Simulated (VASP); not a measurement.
# ZrRh3 (P1) in VASP: a series of runs

The runs below take ZrRh3 through single point, with PBEsol.

Everything below comes from runs of VASP 6.6.1. Logs are shortened: lines on timing, memory, paths and dates and some standing lists are left out, and cuts for length are marked.

## Step 1: The cell of the first run

The typed cell holds 8 atoms: a = 7.748 Å, b = 3.874 Å, c = 3.874 Å, α = 90.00°, β = 90.00°, γ = 90.00°.

## Step 2: Single point, PBEsol

The input, INCAR:

```
SYSTEM = ZrRh3
ALGO = Normal ; EDIFF = 1E-6
ENCUT = 400 ; GGA = PS
GGA_COMPAT = .FALSE. ; ISIF = 2
ISMEAR = 1 ; LASPH = .TRUE.
LCHARG = .FALSE. ; LREAL = .FALSE.
LWAVE = .FALSE. ; NBANDS = 67
NELM = 120 ; PREC = Accurate
SIGMA = 0.1
```

The input, KPOINTS:

```
k-points
0
G
  1 2 2
  0 0 0
```

The input, POSCAR:

```
ZrRh3
1.0
    7.7476260000      0.0000000000      0.0000000000
    0.0000000000      3.8738130000      0.0000000000
    0.0000000000      0.0000000000      3.8738130000
Zr Rh
2 6
Direct
   -0.0079272025     -0.0108428053      0.0011474483
    0.4940486286      0.0058345615     -0.0020873491
    0.0005648182      0.5050421897      0.4998266566
    0.2526206092      0.0097513742      0.5011455122
    0.2499813491      0.5029713618      0.0036491178
    0.5017303365      0.4955489591      0.5061886054
    0.7506643971     -0.0011033057      0.4858381135
    0.7543096427      0.5002877010      0.0015904227
```

Potentials or basis: VASP PAW PBE potentials, release 64 (Zr_sv, Rh_pv).

Started as:

```console
cat potpaw_PBE.64/Zr_sv/POTCAR potpaw_PBE.64/Rh_pv/POTCAR > POTCAR
mpirun -np 1 vasp_std > vasp.out
```

OUTCAR:

```text
SYSTEM = ZrRh3
   EDIFF = 1E-6
   ENCUT = 400
   GGA = PS
   ISIF = 2
   ISMEAR = 1
   LASPH = .TRUE.
   LREAL = .FALSE.
   NELM = 120
   PREC = Accurate

 ion  position               nearest neighbor table
   1  0.992  0.989  0.001-   8 2.64   7 2.65   3 2.69   3 2.70   8 2.70   7 2.74   5 2.75   3 2.78
                             3 2.79   4 2.80   4 2.80   5 2.82   2 3.86   2 3.89
   2  0.494  0.006  0.998-   4 2.68   6 2.69   5 2.70   4 2.70   5 2.71   6 2.73   7 2.74   6 2.75
                             8 2.78   6 2.79   7 2.81   8 2.81   1 3.86   1 3.89
   3  0.001  0.505  0.500-   1 2.69   1 2.70   8 2.71   7 2.72   8 2.72   5 2.73   4 2.74   5 2.75
                             7 2.76   4 2.76   1 2.78   1 2.79
   4  0.253  0.010  0.501-   2 2.68   6 2.70   2 2.70   5 2.71   5 2.73   3 2.74   5 2.75   3 2.76
                             5 2.76   6 2.77   1 2.80   1 2.80
   5  0.250  0.503  0.004-   2 2.70   4 2.71   2 2.71   3 2.73   4 2.73   6 2.74   1 2.75   3 2.75
                             4 2.75   6 2.76   4 2.76   1 2.82
   6  0.502  0.496  0.506-   2 2.69   4 2.70   7 2.73   2 2.73   8 2.74   5 2.74   7 2.74   2 2.75
                             5 2.76   8 2.77   4 2.77   2 2.79
   7  0.751  0.999  0.486-   1 2.65   8 2.69   8 2.70   3 2.72   6 2.73   1 2.74   2 2.74   6 2.74
                             3 2.76   8 2.78   8 2.79   2 2.81
   8  0.754  0.500  0.002-   1 2.64   7 2.69   7 2.70   1 2.70   3 2.71   3 2.72   6 2.74   6 2.77
                             7 2.78   2 2.78   7 2.79   2 2.81

  LATTYP: Found a simple tetragonal cell.
 ALAT       =     3.8738130000
 C/A-ratio  =     2.0000000000

  Lattice vectors:

 A1 = (   0.0000000000,   3.8738130000,   0.0000000000)
 A2 = (   0.0000000000,   0.0000000000,   3.8738130000)
 A3 = (   7.7476260000,   0.0000000000,   0.0000000000)

Analysis of symmetry for initial positions (statically):
=====================================================================
 Subroutine PRICEL returns:
 Original cell was already a primitive cell.

 Routine SETGRP: Setting up the symmetry group for a
 simple tetragonal supercell.

 Subroutine GETGRP returns: Found  1 space group operations
 (whereof  1 operations were pure point group operations)
 out of a pool of 16 trial point group operations.

The static configuration has the point symmetry C_1 .

Analysis of symmetry for dynamics (positions and initial velocities):
=====================================================================
 Subroutine PRICEL returns:
 Original cell was already a primitive cell.

 Routine SETGRP: Setting up the symmetry group for a
 simple tetragonal supercell.

 Subroutine GETGRP returns: Found  1 space group operations
 (whereof  1 operations were pure point group operations)
 out of a pool of 16 trial point group operations.

The dynamic configuration has the point symmetry C_1 .

 Subroutine INISYM returns: Found  1 space group operations
 (whereof  1 operations are pure point group operations),
 and found     1 'primitive' translations

----------------------------------------------------------------------------------------

                                     Primitive cell

  volume of cell :     116.2642

  direct lattice vectors                    reciprocal lattice vectors
     7.747626000  0.000000000  0.000000000     0.129071796  0.000000000  0.000000000
     0.000000000  3.873813000  0.000000000     0.000000000  0.258143591  0.000000000
     0.000000000  0.000000000  3.873813000     0.000000000  0.000000000  0.258143591

  length of vectors
     7.747626000  3.873813000  3.873813000     0.129071796  0.258143591  0.258143591

  position of ions in fractional coordinates (direct lattice)
     0.992072798  0.989157195  0.001147448
     0.494048629  0.005834562  0.997912651
     0.000564818  0.505042190  0.499826657
     0.252620609  0.009751374  0.501145512
     0.249981349  0.502971362  0.003649118
     0.501730337  0.495548959  0.506188605
     0.750664397  0.998896694  0.485838114
     0.754309643  0.500287701  0.001590423

  ion indices of the primitive-cell ions
   primitive index   ion index
                 1           1
                 2           2
                 3           3
                 4           4
                 5           5
                 6           6
                 7           7
                 8           8

----------------------------------------------------------------------------------------

 KPOINTS: k-points

Automatic generation of k-mesh.
 Grid dimensions read from file:
 generate k-points for:    1    2    2

 Generating k-lattice:

  Cartesian coordinates                     Fractional coordinates (reciprocal lattice)
     0.129071796  0.000000000  0.000000000     1.000000000  0.000000000  0.000000000
     0.000000000  0.129071796  0.000000000     0.000000000  0.500000000  0.000000000
     0.000000000  0.000000000  0.129071796     0.000000000  0.000000000  0.500000000

  Length of vectors
     0.129071796  0.129071796  0.129071796

  Shift w.r.t. Gamma in fractional coordinates (k-lattice)
     0.000000000  0.000000000  0.000000000

 Subroutine IBZKPT returns following result:
 ===========================================

 Found      4 irreducible k-points:

 Following reciprocal coordinates:
            Coordinates               Weight
  0.000000  0.000000  0.000000      1.000000
  0.000000  0.500000  0.000000      1.000000
  0.000000  0.000000  0.500000      1.000000
  0.000000  0.500000  0.500000      1.000000
   k-points           NKPTS =      4   k-points in BZ     NKDIM =      4   number of bands    NBANDS=     67
   number of dos      NEDOS =    301   number of ions     NIONS =      8
   total plane-waves  NPLWV =  42336
   dimension x,y,z NGX =    54 NGY =   28 NGZ =   28
   dimension x,y,z NGXF=   108 NGYF=   56 NGZF=   56
   ions per type =               2   6
   NGX,Y,Z   is equivalent  to a cutoff of  11.59, 12.02, 12.02 a.u.
   NGXF,Y,Z  is equivalent  to a cutoff of  23.17, 24.03, 24.03 a.u.
 SYSTEM =  ZrRh3
   PREC   = accura    normal or accurate (medium, high low for compatibility)
   ISTART =      0    job   : 0-new  1-cont  2-samecut
   ICHARG =      2    charge: 1-file 2-atom 10-const
   ISPIN  =      1    spin polarized calculation?
   LNONCOLLINEAR =      F non collinear calculations
   LSORBIT =      F    spin-orbit coupling
   LASPH  =      T    aspherical Exc in radial PAW
   ENCUT  =  400.0 eV  29.40 Ry    5.42 a.u.  12.63  6.32  6.32*2*pi/ulx,y,z
   NELM   =    120;   NELMIN=  2; NELMDL= -5     # of ELM steps
   EDIFF  = 0.1E-05   stopping-criterion for ELM
   LREAL  =      F    real-space projection
   EDIFFG = 0.1E-04   stopping-criterion for IOM
   NSW    =      0    number of steps for IOM
   IBRION =     -1    ionic relax: 0-MD 1-quasi-New 2-CG
   NFREE  =      0    steps in history (QN), initial steepest desc. (CG)
   ISIF   =      2    stress and relaxation
   ISYM   =      2    0-nonsym 1-usesym 2-fastsym
   POTIM  = 0.5000    time-step for ionic-motion
   TEBEG  =    0.0;   TEEND  =   0.0 temperature during run
   PSTRESS=    0.0 pullay stress
   NELECT =     114.0000    total number of electrons
   NUPDOWN=      -1.0000    fix difference up-down
   EMIN   =  10.00;   EMAX   =-10.00  energy-range for DOS
   EFERMI =   0.00;   METHOD = LEGACY
   ISMEAR =     1;   SIGMA  =   0.10  broadening in eV -4-tet -1-fermi 0-gaus
   EFERMI_NEDOS =   21; number of points for ismear=-14 and -15
   IALGO  =     38    algorithm
   IMIX   =      4    mixing-type and parameters
     AMIX     =   0.40;   BMIX     =  1.00
     AMIX_MAG =   1.60;   BMIX_MAG =  1.00
  volume/ion in A,a.u.               =      14.53        98.07
  Fermi-wavevector in a.u.,A,eV,Ry     =   1.626402  3.073453 35.989889  2.645182
  Thomas-Fermi vector in A             =   2.719367
   LORBIT       =      0    0 simple, 1 ext, 2 COOP (PROOUT), +10 PAW based schemes
   GGA     = PS    functional components
   LHFCALC =     F    Hartree Fock is set to
   AEXX    =    0.0000 exact exchange contribution
   IVDW    =     0    specifies the selected vdW correction
   LEPSILON=     F    determine dielectric tensor
   LRPA    =     F    only Hartree local field effects (RPA)
 non-spin polarized calculation
 Methfessel and Paxton  Order N= 1 SIGMA  =   0.10
  energy-cutoff  :      400.00
  volume of cell :      116.26
 maximum number of plane-waves:      2120
 NGX is ok and might be reduce to    50
   NGX = 25   NGY = 13   NGZ = 13

 number of electron     114.0000009 magnetization

 Free energy of the ion-electron system (eV)
  ---------------------------------------------------
  ext. energy  EPLUGINS =         0.00000000
  ---------------------------------------------------
  free energy    TOTEN  =       -73.55054300 eV

  energy without entropy =      -73.53788842  energy(sigma->0) =      -73.54632481

 E-fermi :  12.5898     XC(G=0): -13.7751

 val. band max:       12.5867160972   @ k =   0.0000   0.5000   0.5000
 cond. band min:      12.6049350663   @ k =   0.0000   0.0000   0.0000
 fundamental gap:      0.0182189692
 Fermi energy:        12.5898141925

 k-point     1 :       0.0000    0.0000    0.0000
  band No.  band energies     occupation
      1     -36.6994      2.00000
      2     -36.6635      2.00000
      3     -34.4403      2.00000
      4     -34.4348      2.00000
      5     -34.4286      2.00000
      6     -34.3466      2.00000
[... 59 lines left out ...]
     66      15.7558      0.00000
     67      15.8391      0.00000

 k-point     2 :       0.0000    0.5000    0.0000
  band No.  band energies     occupation
      1     -36.7057      2.00000
      2     -36.6826      2.00000
      3     -34.3826      2.00000
      4     -34.3621      2.00000
      5     -34.3494      2.00000
      6     -34.3457      2.00000
[... 59 lines left out ...]
     66      14.6827      0.00000
     67      14.7805      0.00000

 k-point     3 :       0.0000    0.0000    0.5000
  band No.  band energies     occupation
      1     -36.7057      2.00000
      2     -36.6827      2.00000
      3     -34.3836      2.00000
      4     -34.3574      2.00000
      5     -34.3502      2.00000
      6     -34.3487      2.00000
[... 59 lines left out ...]
     66      14.7007      0.00000
     67      14.8078      0.00000

 k-point     4 :       0.0000    0.5000    0.5000
  band No.  band energies     occupation
      1     -36.6971      2.00000
      2     -36.6540      2.00000
      3     -34.5524      2.00000
      4     -34.4151      2.00000
      5     -34.4079      2.00000
      6     -34.4020      2.00000
[... 59 lines left out ...]
     66      15.2089      0.00000
     67      15.2403      0.00000

------------------------ aborting loop because EDIFF is reached ----------------------------------------

  FORCE on cell =-STRESS in cart. coord.  units (eV):
  Direction    XX          YY          ZZ          XY          YZ          ZX
  --------------------------------------------------------------------------------------
  -------------------------------------------------------------------------------------
  Total        2.9073836      2.9045978      2.9993528      0.1266231     -0.0699002     -0.0982368
  in kB       40.0651683     40.0267786     41.3325484      1.7449289     -0.9632589     -1.3537510
  external PRESSURE =      40.4748318 kB  Pullay stress =       0.0000000 kB

 VOLUME and BASIS-vectors are now :
 -----------------------------------------------------------------------------
  energy-cutoff  :      400.00
  volume of cell :      116.26
      direct lattice vectors                 reciprocal lattice vectors
     7.747626000  0.000000000  0.000000000     0.129071796  0.000000000  0.000000000
     0.000000000  3.873813000  0.000000000     0.000000000  0.258143591  0.000000000
     0.000000000  0.000000000  3.873813000     0.000000000  0.000000000  0.258143591

 POSITION                                       TOTAL-FORCE (eV/Angst)
 -----------------------------------------------------------------------------------
      7.68621      3.83181      0.00445         0.459146      0.333015     -0.098534
      3.82770      0.02260      3.86573         0.132063     -0.171748      0.073246
      0.00438      1.95644      1.93624         0.114448     -0.164605      0.074386
      1.95721      0.03778      1.94134        -0.245419     -0.466351     -0.072544
      1.93676      1.94842      0.01414         0.059927      0.147891     -0.060465
      3.88722      1.91966      1.96088        -0.051028      0.350946     -0.151293
      5.81587      3.86954      1.88205        -0.049450      0.087185      0.649744
      5.84411      1.93802      0.00616        -0.419686     -0.116334     -0.414539
 -----------------------------------------------------------------------------------
    total drift:                               -0.000745      0.000009      0.000260

  FREE ENERGIE OF THE ION-ELECTRON SYSTEM (eV)
  ---------------------------------------------------
  free  energy   TOTEN  =       -73.5505429963 eV

  energy  without entropy=      -73.5378884250  energy(sigma->0) =      -73.54632481
```

Run time: 26 s. Hardware: 1 thread of AMD EPYC 9R45 (Zen 5), shared host; peak memory 0.16 GiB.

What came out:

```yaml
Free_energy: -73.5505 eV
Pressure: 4.0 GPa
Largest_force: 0.657 eV/Å
Band_gap_on_the_k_mesh: zero (bands 57 and 58 overlap by 1.95 eV)
```

Forces on the atoms (eV/Å):
```
Zr   0.459  0.333 -0.099
Zr   0.132 -0.172  0.073
Rh   0.114 -0.165  0.074
Rh  -0.245 -0.466 -0.073
Rh   0.060  0.148 -0.060
Rh  -0.051  0.351 -0.151
Rh  -0.049  0.087  0.650
Rh  -0.420 -0.116 -0.415
```

Levels at points of the mesh, in eV from the Fermi level:
| k point | band 55 | band 56 | band 57 | band 58 | band 59 | band 60 |
| --- | --- | --- | --- | --- | --- | --- |
| (0.00, 0.00, 0.00) | 0.02 | 0.42 | 0.47 | 0.48 | 0.50 | 0.80 |
| (0.00, 0.50, 0.00) | -1.82 | -1.77 | -1.66 | -1.48 | -0.67 | 0.48 |
| (0.00, 0.00, 0.50) | -1.85 | -1.74 | -1.68 | -1.47 | -0.67 | 0.47 |
| (0.00, 0.50, 0.50) | -1.49 | 0.00 | 0.06 | 0.06 | 0.10 | 0.97 |

Caveat: the k points lie up to 0.81 Å⁻¹ apart, too coarse for converged energies and pressures of a metal; the PAW data sets were made with another functional, which shifts forces and pressure a little.

## Step 3: Single point, PBEsol

This run uses another cell than the first one, of 14.74 Å³/atom.

The input, INCAR:

```
SYSTEM = ZrRh3
  ALGO = Normal
  EDIFF = 1E-6
  ENCUT = 400
  GGA = PS
  GGA_COMPAT = .False.
  ISIF = 2
  ISMEAR = 1
  LASPH = .True.
  LCHARG = .False.
  LREAL = .False.
  LWAVE = .False.
  NBANDS = 67
  NELM = 120
  PREC = Accurate
  SIGMA = 0.1
```

The input, KPOINTS:

```
k-points
0
Gamma
  1 2 2
  0 0 0
```

The input, POSCAR:

```
ZrRh3
1.0
    7.7840420000      0.0000000000      0.0000000000
    0.0000000000      3.8920210000      0.0000000000
    0.0000000000      0.0000000000      3.8920210000
Zr Rh
2 6
Direct
   -0.0074136291     -0.0162573635     -0.0001323220
    0.4933895526      0.0061602956     -0.0006328332
    0.0002276452      0.5052804186      0.4986843596
    0.2538359891      0.0110852434      0.5011008420
    0.2499286360      0.5038952770      0.0040685803
    0.5009921581      0.4970494764      0.5092729459
    0.7501043802     -0.0004745606      0.4849462529
    0.7551169431      0.4988053764     -0.0025593387
```

Potentials or basis: VASP PAW PBE potentials, release 64 (Zr_sv, Rh_pv).

Started as:

```console
cat potpaw_PBE.64/Zr_sv/POTCAR potpaw_PBE.64/Rh_pv/POTCAR > POTCAR
mpirun -np 1 vasp_std > vasp.out
```

Wall time 25 s (1 thread of AMD EPYC 9R45 (Zen 5), shared host); peak memory 0.16 GiB.

The run converged. Its results:

```yaml
Free_energy: -73.5821 eV
Pressure: 0.7 GPa
Largest_force: 0.593 eV/Å
Band_gap_on_the_k_mesh: zero (bands 57 and 58 overlap by 1.91 eV)
```

Forces on the atoms (eV/Å):
```
Zr   0.353  0.438 -0.074
Zr   0.200 -0.176  0.051
Rh   0.155 -0.176  0.032
Rh  -0.350 -0.477 -0.034
Rh   0.063  0.113 -0.065
Rh   0.055  0.328 -0.274
Rh  -0.001  0.023  0.545
Rh  -0.475 -0.071 -0.182
```

Stress tensor (GPa, compression positive):
```
 0.65  0.24 -0.18
 0.24  0.63 -0.08
-0.18 -0.08  0.83
```

Levels at points of the mesh, in eV from the Fermi level:
```tsv
k point	band 54	band 55	band 56	band 57	band 58	band 59	band 60	band 61
(0.00, 0.00, 0.00)	-0.66	0.02	0.43	0.46	0.46	0.48	0.81	0.83
(0.00, 0.50, 0.00)	-1.82	-1.79	-1.72	-1.61	-1.45	-0.65	0.47	0.81
(0.00, 0.00, 0.50)	-1.82	-1.81	-1.69	-1.63	-1.43	-0.66	0.46	0.82
(0.00, 0.50, 0.50)	-1.65	-1.45	0.00	0.06	0.06	0.11	0.94	0.96
```

Caveat: the k points lie up to 0.81 Å⁻¹ apart, too coarse for converged energies and pressures of a metal; the PAW data sets were made with another functional, which shifts forces and pressure a little.

## Step 4: Single point, PBEsol

This run uses another cell than the first one, of 14.91 Å³/atom.

The input, INCAR:

```
SYSTEM = ZrRh3
PREC = Accurate
ENCUT = 400
EDIFF = 1E-6
ISMEAR = 1
SIGMA = 0.1
LREAL = .FALSE.
LASPH = .TRUE.
NELM = 120
ALGO = Normal
ISIF = 2
LWAVE = .FALSE.
LCHARG = .FALSE.
GGA = PS
NBANDS = 67
GGA_COMPAT = .FALSE.
```

The input, KPOINTS:

```
Automatic mesh
0
G
  1 2 2
  0 0 0
```

The input, POSCAR:

```
ZrRh3
1.0
    7.8145960000      0.0000000000      0.0000000000
    0.0000000000      3.9072980000      0.0000000000
    0.0000000000      0.0000000000      3.9072980000
Zr Rh
2 6
Direct
   -0.0051641825     -0.0039618171     -0.0005346406
    0.4967108984      0.0028433972     -0.0014721170
    0.0006843604      0.5008307531      0.4998710106
    0.2507588364      0.0046090674      0.5011301928
    0.2500807463      0.5002633533      0.0024687137
    0.5017121806      0.4975379405      0.5023504734
    0.7503321989      0.0003798021      0.4915394219
    0.7520873760      0.4997504669      0.0013001312
```

Started as:

```console
cat potpaw_PBE.64/Zr_sv/POTCAR potpaw_PBE.64/Rh_pv/POTCAR > POTCAR
mpirun -np 1 vasp_std > vasp.out
```

Run time: 25 s. Hardware: 1 thread of AMD EPYC 9R45 (Zen 5), shared host; peak memory 0.16 GiB.

It converged, with:

```yaml
Free_energy: -73.6393 eV
Pressure: -2.4 GPa
Largest_force: 0.336 eV/Å
Band_gap_on_the_k_mesh: zero (bands 57 and 58 overlap by 1.88 eV)
```

Forces in eV/Å, atoms in the order of the input:
```
Zr   0.258  0.099 -0.020
Zr   0.004 -0.072  0.030
Rh   0.001 -0.002  0.049
Rh  -0.035 -0.241 -0.062
Rh   0.050  0.103 -0.050
Rh  -0.139  0.151 -0.030
Rh   0.003 -0.034  0.334
Rh  -0.141 -0.004 -0.250
```

Levels at points of the mesh, in eV from the Fermi level:
| k point | band 53 | band 54 | band 55 | band 56 | band 57 | band 58 | band 59 | band 60 | band 61 | band 62 |
| --- | --- | --- | --- | --- | --- | --- | --- | --- | --- | --- |
| (0.00, 0.00, 0.00) | -0.93 | -0.66 | 0.01 | 0.41 | 0.44 | 0.44 | 0.46 | 0.76 | 0.77 | 2.01 |
| (0.00, 0.50, 0.00) | -1.85 | -1.80 | -1.78 | -1.71 | -1.60 | -1.44 | -0.66 | 0.44 | 0.76 | 0.77 |
| (0.00, 0.00, 0.50) | -1.85 | -1.80 | -1.79 | -1.70 | -1.61 | -1.44 | -0.66 | 0.44 | 0.76 | 0.77 |
| (0.00, 0.50, 0.50) | -2.11 | -1.61 | -1.44 | 0.02 | 0.05 | 0.05 | 0.07 | 0.91 | 0.91 | 0.91 |

Caveat: the k points lie up to 0.80 Å⁻¹ apart, too coarse for converged energies and pressures of a metal; the PAW data sets were made with another functional, which shifts forces and pressure a little.

## Step 5: Summary

```csv
cell,gap on the mesh (eV),pressure (GPa),largest force (eV/Å)
"a = 7.748, b = 3.874, c = 3.874 Å, 8 atoms, atomic positions A",none,4.0,0.66
"a = 7.784, b = 3.892, c = 3.892 Å, 8 atoms, atomic positions B",none,0.7,0.59
"a = 7.815, b = 3.907, c = 3.907 Å, 8 atoms, atomic positions C",none,-2.4,0.34
```

Alike in all rows: task single point; level PBEsol; potentials or basis VASP PAW PBE potentials, release 64 (Zr_sv, Rh_pv); no spin polarisation; k mesh 1 × 2 × 2; cutoff (eV) 400; smearing methfessel-paxton 0.1 eV.

Caveats: all runs use coarse meshes; the PAW data sets were made with another functional, which shifts forces and pressure a little.

Total energies depend on the potentials used, so only differences within one code and one set of settings carry meaning.

The gap in the log of VASP goes by the Fermi energy; the results here count the filled bands.